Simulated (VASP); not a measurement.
# A VASP study of BaCuSe2 (PBE + D3): structure first, properties next, part 3 of 5

Wanted: the relaxed cell of BaCuSe2 and its properties. The cell is invented: it takes the structure of a Materials Project entry for BaCuS2 (space group 119 there), with some of its atoms replaced by other elements, volume scaled by an estimate. It may not be a known or stable phase.

VASP 6.6.1; PBE with D3, no spin polarisation; plane waves and PAW (Ba_sv, Se, Cu); invented cell.

Still holding for the runs below: This run has no spin polarisation, although Cu can carry a moment. Its electron count is odd, so without a moment it is a metal by construction.

So far. Step 3 (Relaxing cell and atoms (PBE + D3)): It ends with a largest force of 0.001 eV/Å and a pressure of 0.06 GPa. Step 4 (Density, ELF and potential (PBE + D3)): In this run the pressure is 0.03 GPa, small enough to go on.

## (5) Band structure (PBE + D3)

The mesh alone shows little of the dispersion and can miss band extrema, so KPOINTS_OPT adds a path through the symmetry points after the self-consistent cycle.

File INCAR:

```
SYSTEM = BaCuSe2
PREC = Accurate
ENCUT = 400
EDIFF = 1E-06
NELM = 100
ISMEAR = -1
SIGMA = 0.05
LREAL = .FALSE.
ALGO = Normal
GGA = PE
IVDW = 11
NBANDS = 30
LORBIT = 11
LWAVE = .FALSE.
LCHARG = .FALSE.
KPAR = 2
```

File POSCAR:

```
BaCuSe2
1.0
   -2.0923426358      2.0923426358      5.6896393880
    2.0923426358     -2.0923426358      5.6896393880
    2.0923426358      2.0923426358     -5.6896393880
Ba Se Cu
1 2 1
Direct
    0.0000000000      0.0000000000      0.0000000000
    0.6426053901      0.6426053901      0.0000000000
    0.3573946099      0.3573946099      0.0000000000
    0.7500000000      0.2500000000      0.5000000000
```

File KPOINTS:

```
Automatic mesh
0
Gamma
8 8 8
0 0 0
```

File KPOINTS_OPT:

```
Line mode
16
Line-mode
Reciprocal
  0.00000000   0.00000000   0.00000000 GAMMA
  0.00000000   0.00000000   0.50000000 X

  0.00000000   0.00000000   0.50000000 X
 -0.06761859   0.06761859   0.50000000 Y

 -0.06761859   0.06761859   0.50000000 Y
 -0.28380930   0.28380930   0.28380930 S

 -0.28380930   0.28380930   0.28380930 S
  0.00000000   0.00000000   0.00000000 GAMMA

  0.00000000   0.00000000   0.00000000 GAMMA
  0.50000000   0.50000000  -0.50000000 Z

  0.50000000   0.50000000  -0.50000000 Z
  0.28380930   0.71619070  -0.28380930 S1

  0.28380930   0.71619070  -0.28380930 S1
  0.00000000   0.50000000   0.00000000 N

  0.00000000   0.50000000   0.00000000 N
  0.25000000   0.25000000   0.25000000 P

  0.25000000   0.25000000   0.25000000 P
  0.50000000   0.50000000  -0.06761859 Y1

  0.50000000   0.50000000  -0.06761859 Y1
  0.50000000   0.50000000  -0.50000000 Z

  0.00000000   0.00000000   0.50000000 X
  0.25000000   0.25000000   0.25000000 P
```

PAW data sets: Ba_sv, Se and Cu (PBE family, release 64).

Command:

```sh
$ mpirun -np 2 vasp_std
```

The log of the run:

```text
[... set-up lines as in an earlier step ...]
 entering main loop
       N       E                     dE             d eps       ncg     rms          rms(c)
DAV:   1     0.218833877610E+03    0.21883E+03   -0.11130E+04  3554   0.888E+02
DAV:   2     0.158655262447E+01   -0.21725E+03   -0.19555E+03  3838   0.230E+02
DAV:   3    -0.182125164180E+02   -0.19799E+02   -0.18954E+02  4674   0.774E+01
DAV:   4    -0.188816087950E+02   -0.66909E+00   -0.66580E+00  4834   0.129E+01
DAV:   5    -0.188993217246E+02   -0.17713E-01   -0.17705E-01  4706   0.201E+00    0.149E+01
DAV:   6    -0.223213820979E+02   -0.34221E+01   -0.46724E+01  4062   0.139E+02    0.136E+01
DAV:   7    -0.169621296628E+02    0.53593E+01   -0.12632E+01  4380   0.631E+01    0.495E+00
DAV:   8    -0.166608338641E+02    0.30130E+00   -0.29169E+00  4874   0.412E+01    0.304E+00
DAV:   9    -0.166320794521E+02    0.28754E-01   -0.91538E-01  5088   0.227E+01    0.125E+00
DAV:  10    -0.166104070698E+02    0.21672E-01   -0.86535E-02  5366   0.666E+00    0.258E-01
DAV:  11    -0.166112877307E+02   -0.88066E-03   -0.12302E-02  5300   0.653E-01    0.173E-01
DAV:  12    -0.166113719450E+02   -0.84214E-04   -0.22237E-03  4974   0.139E+00    0.108E-01
DAV:  13    -0.166111734739E+02    0.19847E-03   -0.64782E-04  5486   0.666E-01    0.393E-02
DAV:  14    -0.166111756180E+02   -0.21441E-05   -0.75761E-05  5498   0.908E-02    0.247E-02
DAV:  15    -0.166111779001E+02   -0.22821E-05   -0.63589E-06  4730   0.372E-02    0.197E-02
DAV:  16    -0.166111754984E+02    0.24017E-05   -0.74986E-06  4970   0.643E-02    0.361E-03
DAV:  17    -0.166111754028E+02    0.95619E-07   -0.72638E-07  2304   0.431E-03
   1 F= -.17595298E+02 E0= -.17583849E+02  d E =-.228966E-01
 Start KPOINTS_OPT (optional k-point list driver)
k-point batch [1-59\176]
       N       E                     dE             ncg
DAV:   1     0.675139099709E+04   -0.36459E+05     3546
DAV:   2    -0.591171971841E+04   -0.12663E+05     3822
DAV:   3    -0.704587599441E+04   -0.11342E+04     4686
DAV:   4    -0.708215173522E+04   -0.36276E+02     4804
DAV:   5    -0.708309072429E+04   -0.93899E+00     4776
DAV:   6    -0.708311730160E+04   -0.26577E-01     4962
DAV:   7    -0.708311766826E+04   -0.36666E-03     4890
DAV:   8    -0.708311767184E+04   -0.35736E-05     3510
DAV:   9    -0.708311767217E+04   -0.33007E-06     2820
[...]
k-point batch [119-176\176]
       N       E                     dE             ncg
DAV:   1     0.722215443882E+04   -0.44060E+05     3488
DAV:   2    -0.512437234904E+04   -0.12347E+05     3706
DAV:   3    -0.622137650854E+04   -0.10970E+04     4640
DAV:   4    -0.625770952243E+04   -0.36333E+02     4682
DAV:   5    -0.625865710164E+04   -0.94758E+00     4736
DAV:   6    -0.625868772693E+04   -0.30625E-01     4868
DAV:   7    -0.625868805766E+04   -0.33073E-03     4880
DAV:   8    -0.625868806211E+04   -0.44539E-05     3486
DAV:   9    -0.625868806244E+04   -0.32386E-06     2758
```

The job ended after 5.3 min (2 MPI ranks of AMD EPYC 7R43, shared host; peak memory 0.73 GiB; 10 min of CPU time).

OUTCAR, selected parts (step 5):

```text
   k-points           NKPTS =     59   k-points in BZ     NKDIM =     59   number of bands    NBANDS=     30

   NELECT =      33.0000    total number of electrons

 E-fermi :   3.4295

 k-point     1 :       0.0000    0.0000    0.0000
  band No.  band energies     occupation
    ...
     12       1.1645      2.00000
     13       1.5445      2.00000
     14       1.5445      2.00000
     15       3.4053      1.23703
     16       3.4053      1.23702
     17       4.4327      0.00000
     18       4.6628      0.00000
     19       5.8031      0.00000
     20       8.1837      0.00000
     21       8.5304      0.00000
    ...

 Edisp (eV)   -0.98412

  Total       0.02547     0.02547     0.01616     0.00000     0.00000     0.00000
  in kB       0.40949     0.40949     0.25978     0.00000     0.00000     0.00000
  external pressure =        0.36 kB  Pullay stress =        0.00 kB

 POSITION                                       TOTAL-FORCE (eV/Angst)
 -----------------------------------------------------------------------------------
      0.00000      0.00000      0.00000         0.000000     -0.000000     -0.000000
      0.00000      0.00000      7.31239        -0.000000      0.000000      0.000762
      0.00000      0.00000      4.06689        -0.000000      0.000000     -0.000762
     -0.00000      2.09234      2.84482         0.000000     -0.000000      0.000000
 -----------------------------------------------------------------------------------
    total drift:                               -0.000002      0.000002      0.000000

  FREE ENERGIE OF THE ION-ELECTRON SYSTEM (eV)
  ---------------------------------------------------
  free  energy   TOTEN  =       -17.5952975399 eV

  energy  without entropy=      -17.5724009581  energy(sigma->0) =      -17.58384925

[... 8 parts as in an earlier step ...]

[... 8 further parts left out ...]
```

Spin-orbit coupling is off here; with elements this heavy it splits and shifts levels by tenths of an eV or more.

Numbers from this step:

| Item | Value |
| --- | --- |
| SCF cycles | 17 |
| bands | 30 |
| pressure | 0.03596 GPa |

The electronic bands at the labelled points (eV, zero at the Fermi level; # counts the bands kept):

```
          point     #8     #9    #10    #11   #12   #13   #14   #15
              Γ  -1.89  -0.02  -0.02   1.00  1.23  2.37  4.75  5.10
0.53 of the way  -1.89  -1.15  -0.97   0.53  3.22  3.68  4.12  4.91
              X  -1.91  -1.38  -1.35  -0.92  3.35  5.00  6.01  6.29
0.47 of the way  -1.90  -1.38  -1.38  -0.91  3.38  5.00  5.96  6.24
              Y  -1.84  -1.45  -1.38  -0.90  3.49  4.98  5.83  6.07
0.47 of the way  -1.68  -1.41  -1.08  -0.42  3.14  4.25  4.48  5.12
              S  -1.25  -1.24  -0.23   0.14  2.30  2.61  4.00  4.69
0.47 of the way  -1.40  -1.18  -0.64   0.59  2.50  3.73  4.50  5.10
              Γ  -1.89  -0.02  -0.02   1.00  1.23  2.37  4.75  5.10
0.47 of the way  -1.82   0.03   0.03   0.16  1.16  3.20  3.71  5.11
              Z  -1.59  -1.03   0.09   0.09  1.26  2.22  4.83  4.98
0.47 of the way  -1.56  -0.81  -0.09   0.08  1.92  3.06  3.16  4.34
             S1  -1.25  -1.24  -0.23   0.14  2.30  2.61  4.00  4.69
0.47 of the way  -1.19  -1.18  -0.35   0.03  2.29  2.94  3.98  4.92
              N  -1.13  -1.06  -0.43  -0.14  2.26  3.33  3.94  5.13
0.53 of the way  -1.76  -1.43  -1.17  -0.41  3.82  4.26  4.59  5.18
              P  -1.79  -1.52  -1.31  -1.11  4.26  4.91  4.99  5.94
0.47 of the way  -1.84  -1.48  -1.35  -0.98  3.74  4.98  5.56  5.98
             Y1  -1.84  -1.45  -1.38  -0.90  3.49  4.98  5.83  6.07
0.53 of the way  -1.44  -1.03  -0.77  -0.06  2.82  2.84  3.89  4.68
              Z  -1.59  -1.03   0.09   0.09  1.26  2.22  4.83  4.98
      jump to X  -1.91  -1.38  -1.35  -0.92  3.35  5.00  6.01  6.29
0.47 of the way  -1.87  -1.44  -1.32  -1.00  3.64  4.99  5.71  5.97
              P  -1.79  -1.52  -1.31  -1.11  4.26  4.91  4.99  5.94
```

Of the projections kept (Ba, Se, Cu), the largest for each band there; the rest of the weight can lie on other orbitals:

```
point       #8       #9      #10      #11      #12      #13      #14      #15
    Γ  Se 0.59  Se 0.58  Se 0.58  Se 0.57  Ba 0.59  Cu 0.42  Cu 0.35  Ba 0.93
    X  Cu 0.62  Cu 0.75  Se 0.64  Se 0.88  Ba 0.61  Ba 0.40  Ba 0.69  Ba 0.65
    Y  Cu 0.64  Se 0.61  Cu 0.72  Se 0.80  Ba 0.62  Ba 0.42  Ba 0.75  Ba 0.76
    S  Cu 0.56  Cu 0.49  Se 0.61  Se 0.65  Ba 0.53  Ba 0.60  Ba 0.76  Ba 0.55
    Γ  Se 0.59  Se 0.58  Se 0.58  Se 0.57  Ba 0.59  Cu 0.42  Cu 0.35  Ba 0.93
    Z  Cu 0.61  Cu 0.67  Se 0.52  Se 0.52  Ba 0.67  Ba 0.52  Ba 0.55  Se 0.42
```

There is no gap at this level.

## (6) Total and projected DOS (PBE + D3)

A density of states needs more k-points than a total energy; ISMEAR = -5 takes tetrahedra, and LORBIT projects the states on the PAW spheres. The mesh is finer than in the run before.

Edit INCAR of step 5 so:

```diff
@@ -5,3 +5,3 @@
 NELM = 100
-ISMEAR = -1
+ISMEAR = -5
 SIGMA = 0.05
@@ -16 +16,2 @@
 KPAR = 2
+NEDOS = 2001
```

POSCAR is that of step 5.

File KPOINTS:

```
Automatic mesh
0
Gamma
11 11 11
0 0 0
```

Command:

```sh
$ mpirun -np 2 vasp_std
```

The log of the run:

```text
[... set-up lines as in an earlier step ...]
 entering main loop
       N       E                     dE             d eps       ncg     rms          rms(c)
DAV:   1     0.219387680224E+03    0.21939E+03   -0.11242E+04  7568   0.893E+02
DAV:   2     0.162041212137E+01   -0.21777E+03   -0.19601E+03  8164   0.233E+02
DAV:   3    -0.181677135577E+02   -0.19788E+02   -0.18921E+02  9990   0.765E+01
DAV:   4    -0.188664539392E+02   -0.69874E+00   -0.69479E+00 10244   0.131E+01
DAV:   5    -0.188842873147E+02   -0.17833E-01   -0.17821E-01 10110   0.199E+00    0.149E+01
DAV:   6    -0.222951042167E+02   -0.34108E+01   -0.45240E+01  8690   0.138E+02    0.136E+01
DAV:   7    -0.169497144854E+02    0.53454E+01   -0.12614E+01  9352   0.630E+01    0.495E+00
DAV:   8    -0.166496443627E+02    0.30007E+00   -0.28297E+00 10272   0.413E+01    0.305E+00
DAV:   9    -0.166204850300E+02    0.29159E-01   -0.87705E-01 10898   0.228E+01    0.124E+00
DAV:  10    -0.165991220066E+02    0.21363E-01   -0.82842E-02 11436   0.663E+00    0.262E-01
DAV:  11    -0.165999566155E+02   -0.83461E-03   -0.12199E-02 11622   0.674E-01    0.172E-01
DAV:  12    -0.166000709103E+02   -0.11429E-03   -0.19652E-03 10776   0.136E+00    0.106E-01
DAV:  13    -0.165998680028E+02    0.20291E-03   -0.60151E-04 11700   0.647E-01    0.397E-02
DAV:  14    -0.165998653202E+02    0.26826E-05   -0.74325E-05 11764   0.947E-02    0.249E-02
DAV:  15    -0.165998689002E+02   -0.35800E-05   -0.70133E-06 10642   0.386E-02    0.195E-02
DAV:  16    -0.165998676411E+02    0.12591E-05   -0.76289E-06 10436   0.692E-02    0.357E-03
DAV:  17    -0.165998674462E+02    0.19492E-06   -0.85631E-07  4812   0.464E-03
   1 F= -.17583990E+02 E0= -.17583990E+02  d E =0.000000E+00
 -----------------------------------------------------------------------------
|                                                                             |
|           W    W    AA    RRRRR   N    N  II  N    N   GGGG   !!!           |
|           W    W   A  A   R    R  NN   N  II  NN   N  G    G  !!!           |
|           W    W  A    A  R    R  N N  N  II  N N  N  G       !!!           |
|           W WW W  AAAAAA  RRRRR   N  N N  II  N  N N  G  GGG   !            |
|           WW  WW  A    A  R   R   N   NN  II  N   NN  G    G                |
|           W    W  A    A  R    R  N    N  II  N    N   GGGG   !!!           |
|                                                                             |
|     Tetrahedron method does not include variations of the Fermi             |
|     occupations, so forces and stress will be inaccurate. We suggest        |
|     using a different smearing scheme ISMEAR = 1 or 2 for metals in         |
|     relaxations.                                                            |
|                                                                             |
 -----------------------------------------------------------------------------
```

Wall time 7.3 min (2 MPI ranks); peak memory 0.86 GiB; 15 min of CPU time.

OUTCAR, selected parts (step 6):

```text
   k-points           NKPTS =    126   k-points in BZ     NKDIM =    126   number of bands    NBANDS=     30

   NELECT =      33.0000    total number of electrons

 E-fermi :   3.4114

 k-point     1 :       0.0000    0.0000    0.0000
  band No.  band energies     occupation
    ...
     12       1.1681      2.00000
     13       1.5450      2.00000
     14       1.5450      2.00000
     15       3.4061      1.99784
     16       3.4061      1.99324
     17       4.4294      0.00000
     18       4.6628      0.00000
     19       5.8031      0.00000
     20       8.1846      0.00000
     21       8.5313      0.00000
    ...

 Edisp (eV)   -0.98412

  Total       0.02462     0.02462    -0.03526     0.00000    -0.00000     0.00000
  in kB       0.39590     0.39590    -0.56705     0.00000    -0.00000     0.00000
  external pressure =        0.07 kB  Pullay stress =        0.00 kB

 POSITION                                       TOTAL-FORCE (eV/Angst)
 -----------------------------------------------------------------------------------
      0.00000      0.00000      0.00000         0.000000      0.000000     -0.000000
      0.00000      0.00000      7.31239        -0.000000     -0.000000     -0.006606
      0.00000      0.00000      4.06689         0.000000      0.000000      0.006606
     -0.00000      2.09234      2.84482         0.000000      0.000000      0.000000
 -----------------------------------------------------------------------------------
    total drift:                               -0.000002      0.000002      0.000000

  FREE ENERGIE OF THE ION-ELECTRON SYSTEM (eV)
  ---------------------------------------------------
  free  energy   TOTEN  =       -17.5839895833 eV

  energy  without entropy=      -17.5839895833  energy(sigma->0) =      -17.58398958

[... 6 parts as in an earlier step ...]

[... 10 further parts left out ...]
```

With tetrahedra the forces and stress of a metal are not exact derivatives of the energy.

Numbers from this step:

| Item | Value |
| --- | --- |
| irreducible k-points | 126 |
| free energy (TOTEN) | -17.58 eV |
| Fermi energy | 3.411 eV |
| pressure | 0.007492 GPa |
| DOS at the Fermi level | 2.807 states/eV/cell |

The density of states has structure finer than the step of the table below, so its rows give means over 0.5 eV, whole bins alone (the curve runs from -12.0 to 5.62 eV). Peaks (eV: height): total -11.88: 13.5, -3.67: 25.2, -3.52: 20.6, -2.72: 15.3; Cu d -3.67: 9.22, -3.52: 9.40, -2.72: 11.1, -2.46: 10.6; Se p -3.67: 6.73, -3.52: 5.03, -3.20: 1.94, -1.11: 1.54; Ba d -3.67: 0.358, 3.57: 0.945, 5.01: 1.63, 5.38: 2.34; Ba p -11.84: 3.13, -11.55: 2.76.

States under -12.0 eV and over 5.6 eV are left out. Density of states against energy, zero at the Fermi level; means over each step; values in states/eV/cell:

```
energy (eV)  total    Cu d     Se p     Ba d     Ba p     Se s
      -11.5   3.20  0.0259  0.00521  0.00291     1.22     1.44
      -11.0      0       0        0        0        0        0
      -10.5      0       0        0        0        0        0
      -10.0      0       0        0        0        0        0
       -9.5      0       0        0        0        0        0
       -9.0      0       0        0        0        0        0
       -8.5      0       0        0        0        0        0
       -8.0      0       0        0        0        0        0
       -7.5      0       0        0        0        0        0
       -7.0      0       0        0        0        0        0
       -6.5      0       0        0        0        0        0
       -6.0      0       0        0        0        0        0
       -5.5      0       0        0        0        0        0
       -5.0  0.708  0.0210    0.211   0.0132   0.0123  0.00344
       -4.5   2.58   0.179    0.785   0.0299   0.0400   0.0294
       -4.0   1.05   0.254    0.301  0.00933  0.00951  0.00735
       -3.5   8.71    3.53     2.23   0.0899   0.0834  0.00568
       -3.0   3.97    2.01    0.730   0.0281   0.0447   0.0169
       -2.5   8.69    6.54    0.671   0.0464   0.0317   0.0291
       -2.0   4.26    2.32    0.673   0.0545   0.0310   0.0346
       -1.5   4.40    1.65     1.09    0.105   0.0522   0.0195
       -1.0   4.02    1.24     1.20    0.111   0.0502   0.0265
       -0.5   3.08   0.728     1.11   0.0808   0.0197   0.0220
        0.0   2.57   0.570     1.01   0.0592   0.0109   0.0113
        0.5  0.799   0.161    0.349   0.0171  0.00254  0.00594
        1.0  0.146  0.0315   0.0638  0.00365   9.2e-4  0.00111
        1.5  0.239  0.0109   0.0114   0.0749   4.1e-4   8.1e-4
        2.0  0.384  0.0156   0.0230    0.120  0.00166  0.00285
        2.5   1.35  0.0428   0.0802    0.375   0.0106   0.0443
        3.0   1.79  0.0499    0.103    0.502   0.0112   0.0643
        3.5   2.68  0.0662    0.167    0.777   0.0181    0.107
        4.0   2.48  0.0602    0.150    0.806   0.0161   0.0633
        4.5   3.50  0.0701    0.199     1.05   0.0299   0.0754
        5.0   4.07  0.0730    0.283     1.41   0.0351   0.0825
```

The finer mesh and the other smearing move the Fermi level by -0.02 eV from the 8×8×8 run, a small shift, which tests the Fermi level alone. Of the states within 0.3 eV of the Fermi level, the largest shares in the PAW spheres are Se p 39 % and Cu d 22 %. The rest lies in smaller channels or between the spheres.

(Continued in part 4 of 5.)

[Lines on the potential files, build, host, timing and source positions are cut from VASP's logs without a mark.]

[Logs are printed without paths, hosts, clocks, repeated set-up lines and the standing remarks that a program may print on its own settings, such as how far it seeks lower states.]

[Hosts, paths, dates, database ids (printed as entryN), source tags and the programs' standing remarks are cut or masked in the printed files.]

[A measured line is paired with the nearest computed mode of its activity, which favours agreement.]

[In band tables of VASP the shares of atoms and orbitals are scaled to a sum of 1 inside the atoms' spheres.]
